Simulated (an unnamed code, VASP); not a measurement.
# Cross-check of Bi2SO2 between VASP and the unnamed code, part 2 of 2

Wanted: the spread between two codes on one cell, functional and k mesh. The cell is taken from a series of runs on this material, whose earlier steps may have relaxed, scaled, displaced or heated it; both programs get it as it stands.

VASP 6.6.1 and the unnamed code.

So far: Starting point; the unnamed code: single point, HSE06.

**3. VASP: single point, HSE06**

Level of this step: HSE06; plane waves and PAW (Bi_d, S, O) (VASP).

The same cell, functional, mesh and smearing now go to VASP, with its own data sets.

Lines of VASP's logs that name or quote its potential files are left out.

The run reads the wave functions of an earlier VASP run, which isn't shown here.

File INCAR:

```
SYSTEM = Bi2SO2
PREC = Accurate
ENCUT = 520
EDIFF = 1E-06
NELM = 100
ISMEAR = 0
SIGMA = 0.02
LREAL = .FALSE.
ALGO = Normal
LHFCALC = .TRUE.
AEXX = 0.25
GGA = PE
HFSCREEN = 0.208
LASPH = .TRUE.
NBANDS = 59
PRECFOCK = Fast
LORBIT = 11
LWAVE = .FALSE.
LCHARG = .FALSE.
KPAR = 4
NCORE = 4
ISIF = 2
```

File POSCAR:

```
Bi2SO2
1.0
    3.8772959500      0.0000000000      0.0000000000
    0.0000000000     11.9636884400      0.0000000000
    0.0000000000      0.0000000000      3.8426028900
Bi S O
4 2 4
Direct
    0.4189324579      0.8567057679      0.5000000000
    0.5810675421      0.1432942321      0.5000000000
    0.9189324579      0.6432942321      0.0000000000
    0.0810675421      0.3567057679      0.0000000000
    0.0000000000      0.0000000000      0.0000000000
    0.5000000000      0.5000000000      0.5000000000
    0.4407724124      0.7491299413      0.0000000000
    0.5592275876      0.2508700587      0.0000000000
    0.9407724124      0.7508700587      0.5000000000
    0.0592275876      0.2491299413      0.5000000000
```

File KPOINTS:

```
Automatic mesh
0
Gamma
4 2 4
0 0 0
```

PAW data sets: Bi_d, S and O (PBE family, release 64).

Started as:

```sh
$ mpirun -np 16 vasp_std
```

Numbers of over 12 decimals in the logs are rounded to 6 here.

What it wrote:

```text
[banner, memory and clock lines left out]
running   16 mpi-ranks, on    1 nodes
 distrk:  each k-point on    4 cores,    4 groups
 distr:  one band on    4 cores,    1 groups

 POSCAR found type information on POSCAR BiS O
 POSCAR found :  3 types and      10 ions
 LDA part: xc-table for (Slater+PW92), standard interpolation
 found WAVECAR, reading the header
 POSCAR, INCAR and KPOINTS ok, starting setup
 FFT: planning ... GRIDC
 FFT: planning ... GRID_SOFT
 FFT: planning ... GRID
 reading WAVECAR
 the WAVECAR file was read successfully
 initial charge from wavefunction
 entering main loop
       N       E                     dE             d eps       ncg     rms          rms(c)
DAV:   1    -0.657696717769E+02   -0.65770E+02   -0.17633E+00  2354   0.912E+00    0.158E+00
DAV:   2    -0.658113767754E+02   -0.41705E-01   -0.32190E-01  2628   0.235E+00    0.110E+00
DAV:   3    -0.658068161213E+02    0.45607E-02   -0.31149E-02  3152   0.950E-01    0.702E-01
DAV:   4    -0.658055779510E+02    0.12382E-02   -0.32507E-03  2744   0.287E-01    0.408E-01
DAV:   5    -0.658050362035E+02    0.54175E-03   -0.11660E-03  2781   0.175E-01    0.213E-01
DAV:   6    -0.658048937732E+02    0.14243E-03   -0.14115E-04  2805   0.718E-02    0.120E-01
DAV:   7    -0.658048453242E+02    0.48449E-04   -0.63280E-05  2821   0.491E-02    0.619E-02
DAV:   8    -0.658048396376E+02    0.56866E-05   -0.25260E-05  2557   0.256E-02    0.350E-02
DAV:   9    -0.658048392442E+02    0.39341E-06   -0.48299E-06  2181   0.138E-02
   1 F= -.65804839E+02 E0= -.65804839E+02  d E =-.295065E-14
```

From OUTCAR (step 3):

```text
ion  position               nearest neighbor table
   1  0.419  0.857  0.500-   9 2.25   7 2.31   7 2.31   9 2.39   5 3.04   5 3.04   2 3.49   3 3.74
                             3 3.74   3 3.74   3 3.74
   2  0.581  0.143  0.500-  10 2.25   8 2.31   8 2.31  10 2.39   5 3.04   5 3.04   1 3.49   4 3.74
                             4 3.74   4 3.74   4 3.74
   3  0.919  0.643  0.000-   7 2.25   9 2.31   9 2.31   7 2.39   6 3.04   6 3.04   4 3.49   1 3.74
                             1 3.74   1 3.74   1 3.74
   4  0.081  0.357  0.000-   8 2.25  10 2.31  10 2.31   8 2.39   6 3.04   6 3.04   3 3.49   2 3.74
                             2 3.74   2 3.74   2 3.74
   5  0.000  0.000  0.000-   1 3.04   2 3.04   1 3.04   2 3.04
   6  0.500  0.500  0.500-   3 3.04   4 3.04   3 3.04   4 3.04
   7  0.441  0.749  0.000-   3 2.25   1 2.31   1 2.31   3 2.39
   8  0.559  0.251  0.000-   4 2.25   2 2.31   2 2.31   4 2.39
   9  0.941  0.751  0.500-   1 2.25   3 2.31   3 2.31   1 2.39
  10  0.059  0.249  0.500-   2 2.25   4 2.31   4 2.31   2 2.39

  LATTYP: Found a simple orthorhombic cell.
 ALAT       =     3.8426028900
 B/A-ratio  =     1.0090285312
 C/A-ratio  =     3.1134334675

 Subroutine GETGRP returns: Found  8 space group operations
 (whereof  4 operations were pure point group operations)

The static configuration has the point symmetry C_2h.
 The point group associated with its full space group is D_2h.

 Found     18 irreducible k-points:

   k-points           NKPTS =     18   k-points in BZ     NKDIM =     32   number of bands    NBANDS=     59

   dimension x,y,z NGX =    30 NGY =   90 NGZ =   30
   dimension x,y,z NGXF=    60 NGYF=  180 NGZF=   60

   ENCUT  =  520.0 eV  38.22 Ry    6.18 a.u.   7.21 22.24  7.14*2*pi/ulx,y,z

   NELECT =      96.0000    total number of electrons

 k-points in reciprocal lattice and weights: Automatic mesh
   0.00000000  0.00000000  0.00000000       0.031
   0.25000000  0.00000000  0.00000000       0.062
   0.50000000  0.00000000  0.00000000       0.031
   0.00000000  0.50000000  0.00000000       0.031
   0.25000000  0.50000000  0.00000000       0.062
   0.50000000  0.50000000  0.00000000       0.031
   0.00000000  0.00000000  0.25000000       0.062
   0.25000000  0.00000000  0.25000000       0.125
   0.50000000  0.00000000  0.25000000       0.062
[...]
0.25000000  0.50000000  0.50000000       0.062
   0.50000000  0.50000000  0.50000000       0.031

  exchange ACFDT corr.  =         0.00000000  see jH, gK, PRB 81, 115126

 average (electrostatic) potential at core
       1 -98.1644       2 -98.1644       3 -98.1644       4 -98.1644       5 -79.5322
       6 -79.5322       7 -62.0776       8 -62.0775       9 -62.0776      10 -62.0775

 E-fermi :   6.2485

 k-point     1 :       0.0000    0.0000    0.0000
  band No.  band energies     occupation
    ...
     44       5.0827      2.00000
     45       5.2331      2.00000
     46       5.3807      2.00000
     47       5.5719      2.00000
     48       5.7428      2.00000
     49       7.6797      0.00000
     50       8.4576      0.00000
     51      10.3339      0.00000
     52      10.4269      0.00000
     53      10.8240      0.00000
    ...

 k-point     2 :       0.2500    0.0000    0.0000
  band No.  band energies     occupation
    ...
     44       5.3457      2.00000
     45       5.3549      2.00000
     46       5.5334      2.00000
     47       5.5984      2.00000
     48       5.8052      2.00000
     49       9.6503      0.00000
     50       9.8146      0.00000
     51      10.5434      0.00000
     52      10.8065      0.00000
     53      10.8715      0.00000
    ...

 k-point     3 :       0.5000    0.0000    0.0000
  band No.  band energies     occupation
    ...
     44       4.9277      2.00000
     45       5.8134      2.00000
     46       5.8134      2.00000
     47       6.1431      2.00000
     48       6.1431      2.00000
     49       9.7581      0.00000
     50       9.7581      0.00000
     51      10.9189      0.00000
     52      10.9189      0.00000
     53      11.3785      0.00000
    ...

  Total       -1.8124592     -1.3745241     -1.7925884      0.0000000      0.0000000      0.0000000
  in kB      -16.2914327    -12.3550181    -16.1128221      0.0000000      0.0000000      0.0000000
  external PRESSURE =     -14.9197576 kB  Pullay stress =       0.0000000 kB

  energy-cutoff  :      520.00
  volume of cell :      178.25
      direct lattice vectors                 reciprocal lattice vectors
     3.877295950  0.000000000  0.000000000     0.257911703  0.000000000  0.000000000
     0.000000000 11.963688440  0.000000000     0.000000000  0.083586262  0.000000000
     0.000000000  0.000000000  3.842602890     0.000000000  0.000000000  0.260240266

 POSITION                                       TOTAL-FORCE (eV/Angst)
 -----------------------------------------------------------------------------------
      1.62433     10.24936      1.92130        -0.123611     -0.288836      0.000000
      2.25297      1.71433      1.92130         0.123611      0.288836     -0.000000
      3.56297      7.69617      0.00000        -0.123611      0.288836     -0.000000
      0.31432      4.26752      0.00000         0.123611     -0.288836     -0.000000
      0.00000      0.00000      0.00000         0.000000      0.000000     -0.000000
      1.93865      5.98184      1.92130         0.000000      0.000000     -0.000000
      1.70901      8.96236      0.00000         0.095868     -0.007423     -0.000000
      2.16829      3.00133      0.00000        -0.095868      0.007423     -0.000000
      3.64765      8.98318      1.92130         0.095868      0.007423      0.000000
      0.22964      2.98051      1.92130        -0.095868     -0.007423     -0.000000
 -----------------------------------------------------------------------------------
    total drift:                               -0.000015      0.000046      0.000006

  FREE ENERGIE OF THE ION-ELECTRON SYSTEM (eV)
  ---------------------------------------------------
  free  energy   TOTEN  =       -65.8048392442 eV

  energy  without entropy=      -65.8048392442  energy(sigma->0) =      -65.80483924

 total charge
# of ion       s       p       d       tot
------------------------------------------
    1        1.682   0.834  10.021  12.537
    2        1.682   0.834  10.021  12.537
    3        1.682   0.834  10.021  12.537
    4        1.682   0.834  10.021  12.537
    5        1.331   2.374   0.000   3.705
    6        1.331   2.374   0.000   3.705
    7        1.580   3.450   0.000   5.031
    8        1.580   3.450   0.000   5.031
    9        1.580   3.450   0.000   5.031
   10        1.580   3.450   0.000   5.031
--------------------------------------------------
tot         15.711  21.885  40.085  77.681

[... 3 further parts left out ...]
```

The run ends at a pressure of -1.49 GPa, with forces up to 0.31 eV/Å.

**4. Side by side**

Known differences besides the potentials themselves: exact exchange at q = 0 is treated differently, which shows on coarse meshes; VASP keeps PBE cores, the unnamed code makes them for the functional; the cutoff is 420 eV in the unnamed code and 520 eV in VASP; VASP takes a coarser grid for exact exchange (PRECFOCK = Fast). Total energies have different zeros and are not compared.

Compared:

| quantity | unnamed code | VASP | difference |
| --- | --- | --- | --- |
| gap on the k mesh (eV) | 1.530 | 1.534 | -0.004 |

A gap on the mesh is an upper bound, since the band edges may lie between its points; neither run holds spin-orbit coupling, which can move the band edges of a compound of Bi.

**5. Outcome**

```
difference in gap on the k mesh (single point, HSE06) : -0.0038 eV
```

In words: The difference in gap on the k mesh is -0.0038 eV (single point, HSE06), within the 0.08 eV picked in this series as the mark of a large difference. Such differences can come from data sets, numerical settings and the points named under the comparisons, not from the functional's error against experiment.

[Lines on the potential files, build, host, timing and source positions are cut from VASP's logs without a mark.]

[Logs are printed without paths, hosts, clocks, repeated set-up lines and the standing remarks that a program may print on its own settings, such as how far it seeks lower states.]

[Hosts, paths, dates, database ids (printed as entryN), source tags and the programs' standing remarks are cut or masked in the printed files.]

[VASP runs that did not converge can be left out without a line of their own.]
